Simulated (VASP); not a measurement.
# NaCd4As3 (R-3m) in VASP: single point with r2SCAN

Aim: the single point of NaCd4As3 with r2SCAN.

Everything below comes from runs of VASP 6.6.1. Logs are shortened: lines on timing, memory, paths and dates and some standing lists are left out, and cuts for length are marked.

## Step 1: The cell of the first run

Symmetry: R-3m, No. 166, trigonal system. The conventional cell has a = 4.451 Å, b = 4.451 Å, c = 33.652 Å, α = 90.00°, β = 90.00°, γ = 120.00°. Na (site symmetry -3m) has 6 As at 3.14 Å and 6 Cd at 3.51 Å within 4.1 Å. Within 3.6 Å of Cd (site symmetry 3m) lie 4 As at 2.63 to 3.22 Å and 3 Cd at 3.30 Å and 3 Na at 3.51 Å. Within 3.5 Å of Cd (site symmetry 3m) lie 4 As at 2.64 to 2.82 Å and 6 Cd at 3.30 to 3.45 Å. As (site symmetry 3m) has 4 Cd at 2.63 to 2.64 Å and 3 Na at 3.14 Å within 3.5 Å. Within 3.7 Å of As (site symmetry -3m) lie 8 Cd at 2.82 to 3.22 Å.

## Step 2: Single point, r2SCAN

The input, POSCAR:

```
NaCd4As3
1.0
    2.2254060000      3.8545090000      0.0000000000
   -2.2254060000      3.8545090000      0.0000000000
    0.0000000000     -2.5696730000     11.2174520000
Na Cd As
1 4 3
Direct
    0.5000000000      0.5000000000      0.5000000000
    0.0956800000      0.0956800000      0.2870400000
    0.9043200000      0.9043200000      0.7129600000
    0.2990800000      0.2990800000      0.8972400000
    0.7009200000      0.7009200000      0.1027600000
    0.2205300000      0.2205300000      0.6615900000
    0.7794700000      0.7794700000      0.3384100000
    0.0000000000      0.0000000000      0.0000000000
```

The input, INCAR.step1:

```
SYSTEM = NaCd4As3
PREC = Accurate
ENCUT = 550
ISMEAR = -1
SIGMA = 0.1
LREAL = .False.
LASPH = .True.
NELM = 120
NBANDS = 45
GGA = PE
ALGO = Normal
EDIFF = 1E-5
LWAVE = .True.
LCHARG = .False.
GGA_COMPAT = .False.
```

The input, INCAR.step2:

```
SYSTEM = NaCd4As3
PREC = Accurate
ENCUT = 550
EDIFF = 1E-6
ISMEAR = -1
SIGMA = 0.1
LREAL = .False.
LASPH = .True.
NELM = 120
ALGO = Normal
ISIF = 2
LWAVE = .False.
LCHARG = .True.
METAGGA = R2SCAN
LMIXTAU = .True.
LELF = .True.
LVHAR = .True.
NBANDS = 45
ISTART = 1
GGA_COMPAT = .False.
```

The input, KPOINTS:

```
regular mesh
0
Gamma
  5 5 5
  0 0 0
```

Potentials or basis: VASP PAW PBE potentials, release 64 (Na_pv, Cd, As).

Launch:

```
cat potpaw_PBE.64/Na_pv/POTCAR potpaw_PBE.64/Cd/POTCAR potpaw_PBE.64/As/POTCAR > POTCAR
cp INCAR.step1 INCAR
mpirun -np 1 vasp_std > vasp.out
cp INCAR.step2 INCAR
mpirun -np 1 vasp_std > vasp.out
```

OUTCAR:

```text
SYSTEM = NaCd4As3
   PREC = Accurate
   ENCUT = 550
   EDIFF = 1E-6
   ISMEAR = -1
   LREAL = .False.
   LASPH = .True.
   NELM = 120
   ISIF = 2
   METAGGA = R2SCAN
   ISTART = 1

 ion  position               nearest neighbor table
   1  0.500  0.500  0.500-
   2  0.096  0.096  0.287-   7 2.63   7 2.63   7 2.63   8 3.22   5 3.30   5 3.30   5 3.30
   3  0.904  0.904  0.713-   6 2.63   6 2.63   6 2.63   8 3.22   4 3.30   4 3.30   4 3.30
   4  0.299  0.299  0.897-   6 2.64   8 2.82   8 2.82   8 2.82   3 3.30   3 3.30   3 3.30   5 3.45
                             5 3.45   5 3.45
   5  0.701  0.701  0.103-   7 2.64   8 2.82   8 2.82   8 2.82   2 3.30   2 3.30   2 3.30   4 3.45
                             4 3.45   4 3.45
   6  0.221  0.221  0.662-   3 2.63   3 2.63   3 2.63   4 2.64
   7  0.779  0.779  0.338-   2 2.63   2 2.63   2 2.63   5 2.64
   8  0.000  0.000  0.000-   4 2.82   5 2.82   5 2.82   5 2.82   4 2.82   4 2.82   2 3.22   3 3.22

  LATTYP: Found a trigonal (rhomboedric) cell.
 ALAT       =    11.5080174133
 COS(alpha) =     0.9252093196

  Lattice vectors:

 A1 = (   2.2254060000,   1.2848360000,  11.2174520000)
 A2 = (  -2.2254060000,   1.2848360000,  11.2174520000)
 A3 = (   0.0000000000,  -2.5696730000,  11.2174520000)

Analysis of symmetry for initial positions (statically):
=====================================================================
 Subroutine PRICEL returns:
 Original cell was already a primitive cell.

 Routine SETGRP: Setting up the symmetry group for a
 trigonal (rhombohedral) supercell.

 Subroutine GETGRP returns: Found 12 space group operations
 (whereof 12 operations were pure point group operations)
 out of a pool of 12 trial point group operations.

The static configuration has the point symmetry D_3d.

Analysis of symmetry for dynamics (positions and initial velocities):
=====================================================================
 Subroutine PRICEL returns:
 Original cell was already a primitive cell.

 Routine SETGRP: Setting up the symmetry group for a
 trigonal (rhombohedral) supercell.

 Subroutine GETGRP returns: Found 12 space group operations
 (whereof 12 operations were pure point group operations)
 out of a pool of 12 trial point group operations.

The dynamic configuration has the point symmetry D_3d.

 Subroutine INISYM returns: Found 12 space group operations
 (whereof 12 operations are pure point group operations),
 and found     1 'primitive' translations

----------------------------------------------------------------------------------------

                                     Primitive cell

  volume of cell :     192.4432

  direct lattice vectors                    reciprocal lattice vectors
     2.225406000  3.854509000  0.000000000     0.224678104  0.129718208  0.029715605
    -2.225406000  3.854509000  0.000000000    -0.224678104  0.129718208  0.029715605
     0.000000000 -2.569673000 11.217452000     0.000000000  0.000000000  0.089146804

  length of vectors
     4.450805713  4.450805713 11.508016714     0.261132305  0.261132305  0.089146804

  position of ions in fractional coordinates (direct lattice)
     0.500000000  0.500000000  0.500000000
     0.095680000  0.095680000  0.287040000
     0.904320000  0.904320000  0.712960000
     0.299080000  0.299080000  0.897240000
     0.700920000  0.700920000  0.102760000
     0.220530000  0.220530000  0.661590000
     0.779470000  0.779470000  0.338410000
     0.000000000  0.000000000  0.000000000

  ion indices of the primitive-cell ions
   primitive index   ion index
                 1           1
                 2           2
                 3           3
                 4           4
                 5           5
                 6           6
                 7           7
                 8           8

----------------------------------------------------------------------------------------

 KPOINTS: regular mesh

Automatic generation of k-mesh.
 Grid dimensions read from file:
 generate k-points for:    5    5    5

 Generating k-lattice:

  Cartesian coordinates                     Fractional coordinates (reciprocal lattice)
     0.044935621  0.025943642  0.005943121     0.200000000  0.000000000  0.000000000
    -0.044935621  0.025943642  0.005943121     0.000000000  0.200000000  0.000000000
     0.000000000  0.000000000  0.017829361     0.000000000  0.000000000  0.200000000

  Length of vectors
     0.052226461  0.052226461  0.017829361

  Shift w.r.t. Gamma in fractional coordinates (k-lattice)
     0.000000000  0.000000000  0.000000000

 Subroutine IBZKPT returns following result:
 ===========================================

 Found     19 irreducible k-points:

 Following reciprocal coordinates:
            Coordinates               Weight
  0.000000  0.000000  0.000000      1.000000
  0.200000 -0.000000 -0.000000      6.000000
  0.400000 -0.000000  0.000000      6.000000
  0.200000  0.200000 -0.000000      6.000000
  0.400000  0.200000  0.000000     12.000000
 -0.400000  0.200000  0.000000     12.000000
[... 11 lines left out ...]
  0.000000  0.000000  0.400000      2.000000
  0.200000 -0.000000  0.400000      6.000000
   k-points           NKPTS =     19   k-points in BZ     NKDIM =     19   number of bands    NBANDS=     45
   number of dos      NEDOS =    301   number of ions     NIONS =      8
   total plane-waves  NPLWV = 116640
   dimension x,y,z NGX =    36 NGY =   36 NGZ =   90
   dimension x,y,z NGXF=    72 NGYF=   72 NGZF=  180
   ions per type =               1   4   3
   NGX,Y,Z   is equivalent  to a cutoff of  13.45, 13.45, 13.00 a.u.
   NGXF,Y,Z  is equivalent  to a cutoff of  26.89, 26.89, 26.00 a.u.
 SYSTEM =  NaCd4As3
   PREC   = accura    normal or accurate (medium, high low for compatibility)
   ISTART =      1    job   : 0-new  1-cont  2-samecut
   ICHARG =      0    charge: 1-file 2-atom 10-const
   ISPIN  =      1    spin polarized calculation?
   LNONCOLLINEAR =      F non collinear calculations
   LSORBIT =      F    spin-orbit coupling
   LASPH  =      T    aspherical Exc in radial PAW
   ENCUT  =  550.0 eV  40.42 Ry    6.36 a.u.   8.51  8.51 22.01*2*pi/ulx,y,z
   NELM   =    120;   NELMIN=  2; NELMDL=  0     # of ELM steps
   EDIFF  = 0.1E-05   stopping-criterion for ELM
   LREAL  =      F    real-space projection
   EDIFFG = 0.1E-04   stopping-criterion for IOM
   NSW    =      0    number of steps for IOM
   IBRION =     -1    ionic relax: 0-MD 1-quasi-New 2-CG
   NFREE  =      0    steps in history (QN), initial steepest desc. (CG)
   ISIF   =      2    stress and relaxation
   ISYM   =      2    0-nonsym 1-usesym 2-fastsym
   POTIM  = 0.5000    time-step for ionic-motion
   TEBEG  =    0.0;   TEEND  =   0.0 temperature during run
   PSTRESS=    0.0 pullay stress
   NELECT =      70.0000    total number of electrons
   NUPDOWN=      -1.0000    fix difference up-down
   EMIN   =  10.00;   EMAX   =-10.00  energy-range for DOS
   EFERMI =   0.00;   METHOD = LEGACY
   ISMEAR =    -1;   SIGMA  =   0.10  broadening in eV -4-tet -1-fermi 0-gaus
   EFERMI_NEDOS =   21; number of points for ismear=-14 and -15
   IALGO  =     38    algorithm
   IMIX   =      4    mixing-type and parameters
     AMIX     =   0.40;   BMIX     =  1.00
     AMIX_MAG =   1.60;   BMIX_MAG =  1.00
  volume/ion in A,a.u.               =      24.06       162.33
  Fermi-wavevector in a.u.,A,eV,Ry     =   1.168620  2.208372 18.581107  1.365673
  Thomas-Fermi vector in A             =   2.305104
   LORBIT       =      0    0 simple, 1 ext, 2 COOP (PROOUT), +10 PAW based schemes
   METAGGA = R2SCAN    functional components
   LHFCALC =     F    Hartree Fock is set to
   AEXX    =    0.0000 exact exchange contribution
   IVDW    =     0    specifies the selected vdW correction
   LEPSILON=     F    determine dielectric tensor
   LRPA    =     F    only Hartree local field effects (RPA)
 non-spin polarized calculation
  energy-cutoff  :      550.00
  volume of cell :      192.44
 maximum number of plane-waves:      5683
 NGX is ok and might be reduce to    36
   NGX = 17   NGY = 17   NGZ = 43

 number of electron      69.9999990 magnetization

 Free energy of the ion-electron system (eV)
  ---------------------------------------------------
  ext. energy  EPLUGINS =         0.00000000
  ---------------------------------------------------
  free energy    TOTEN  =      -130.45082011 eV

  energy without entropy =     -130.43534588  energy(sigma->0) =     -130.44308300

 E-fermi :   2.5178     XC(G=0): -10.0888

 val. band max:        2.4294057255   @ k =   0.0000   0.0000   0.0000
 cond. band min:       2.5797389291   @ k =   0.0000   0.0000   0.2000
 fundamental gap:      0.1503332036
 Fermi energy:         2.5177814646

 k-point     1 :       0.0000    0.0000    0.0000
  band No.  band energies     occupation
      1     -22.7862      2.00000
      2     -22.7751      2.00000
      3     -22.7747      2.00000
      4      -9.6112      2.00000
      5      -9.2588      2.00000
      6      -9.2356      2.00000
[... 37 lines left out ...]
     44       7.3140      0.00000
     45       7.4391      0.00000

 k-point     2 :       0.2000   -0.0000   -0.0000
  band No.  band energies     occupation
      1     -22.7858      2.00000
      2     -22.7765      2.00000
      3     -22.7753      2.00000
      4      -9.4500      2.00000
      5      -9.1710      2.00000
      6      -9.1350      2.00000
[... 37 lines left out ...]
     44       7.3550      0.00000
     45       7.7828      0.00000

 k-point     3 :       0.4000   -0.0000    0.0000
  band No.  band energies     occupation
      1     -22.7852      2.00000
      2     -22.7792      2.00000
      3     -22.7760      2.00000
      4      -9.1929      2.00000
      5      -9.0280      2.00000
      6      -8.9940      2.00000
[... 37 lines left out ...]
     44       9.0204      0.00000
     45       9.3086      0.00000

 k-point     4 :       0.2000    0.2000   -0.0000
  band No.  band energies     occupation
      1     -22.7858      2.00000
      2     -22.7768      2.00000
      3     -22.7751      2.00000
      4      -9.4453      2.00000
      5      -9.1943      2.00000
      6      -9.1167      2.00000
[... 661 lines left out ...]
     44       8.8368      0.00000
     45       8.8647      0.00000

 k-point    18 :       0.0000    0.0000    0.4000
  band No.  band energies     occupation
      1     -22.7862      2.00000
      2     -22.7751      2.00000
      3     -22.7747      2.00000
      4      -9.5585      2.00000
      5      -9.4021      2.00000
      6      -9.1477      2.00000
[... 37 lines left out ...]
     44       7.1346      0.00000
     45       7.5871      0.00000

 k-point    19 :       0.2000   -0.0000    0.4000
  band No.  band energies     occupation
      1     -22.7858      2.00000
      2     -22.7765      2.00000
      3     -22.7753      2.00000
      4      -9.4064      2.00000
      5      -9.2771      2.00000
      6      -9.0745      2.00000
[... 37 lines left out ...]
     44       7.7190      0.00000
     45       8.1437      0.00000

------------------------ aborting loop because EDIFF is reached ----------------------------------------

  FORCE on cell =-STRESS in cart. coord.  units (eV):
  Direction    XX          YY          ZZ          XY          YZ          ZX
  --------------------------------------------------------------------------------------
  -------------------------------------------------------------------------------------
  Total        1.7323392      1.7323327      1.6055343     -0.0000000     -0.0000000      0.0000000
  in kB       14.4225144     14.4224601     13.3668060     -0.0000000     -0.0000004      0.0000000
  external PRESSURE =      14.0705935 kB  Pullay stress =       0.0000000 kB

 VOLUME and BASIS-vectors are now :
 -----------------------------------------------------------------------------
  energy-cutoff  :      550.00
  volume of cell :      192.44
      direct lattice vectors                 reciprocal lattice vectors
     2.225406000  3.854509000  0.000000000     0.224678104  0.129718208  0.029715605
    -2.225406000  3.854509000  0.000000000    -0.224678104  0.129718208  0.029715605
     0.000000000 -2.569673000 11.217452000     0.000000000  0.000000000  0.089146804

 POSITION                                       TOTAL-FORCE (eV/Angst)
 -----------------------------------------------------------------------------------
      0.00000      2.56967      5.60873         0.000000     -0.000000      0.000000
      0.00000     -0.00000      3.21986         0.000000      0.000000     -0.038561
      0.00000      5.13935      7.99759         0.000000     -0.000000      0.038561
      0.00000     -0.00000     10.06475         0.000000     -0.000000      0.108497
      0.00000      5.13935      1.15271         0.000000      0.000000     -0.108497
      0.00000     -0.00000      7.42135         0.000000      0.000000     -0.234410
      0.00000      5.13935      3.79610         0.000000     -0.000000      0.234410
      0.00000      0.00000      0.00000         0.000000     -0.000000      0.000000
 -----------------------------------------------------------------------------------
    total drift:                                0.000000      0.000000      0.000000

  FREE ENERGIE OF THE ION-ELECTRON SYSTEM (eV)
  ---------------------------------------------------
  free  energy   TOTEN  =      -130.4508201146 eV

  energy  without entropy=     -130.4353458805  energy(sigma->0) =     -130.44308300
```

It took 6.7 min on 1 thread of Intel Xeon Platinum 8488C (Sapphire Rapids), shared host; peak memory 0.47 GiB.

Results:

```
Free energy            : -130.4508 eV
Pressure               : 1.4 GPa
Largest force          : 0.234 eV/Å
Band gap on the k mesh : zero (filled and empty bands touch)
```

Forces in eV/Å, atoms in the order of the input:
```
Na   0.000  0.000  0.000
Cd   0.000  0.000 -0.039
Cd   0.000  0.000  0.039
Cd   0.000  0.000  0.108
Cd   0.000  0.000 -0.108
As   0.000  0.000 -0.234
As   0.000  0.000  0.234
As   0.000  0.000  0.000
```

Caveat: semilocal functionals underestimate gaps, and a narrow one can read as zero; the PAW data sets were made with another functional, which shifts forces and pressure a little.

The gap in the log of VASP goes by the Fermi energy; the results here count the filled bands.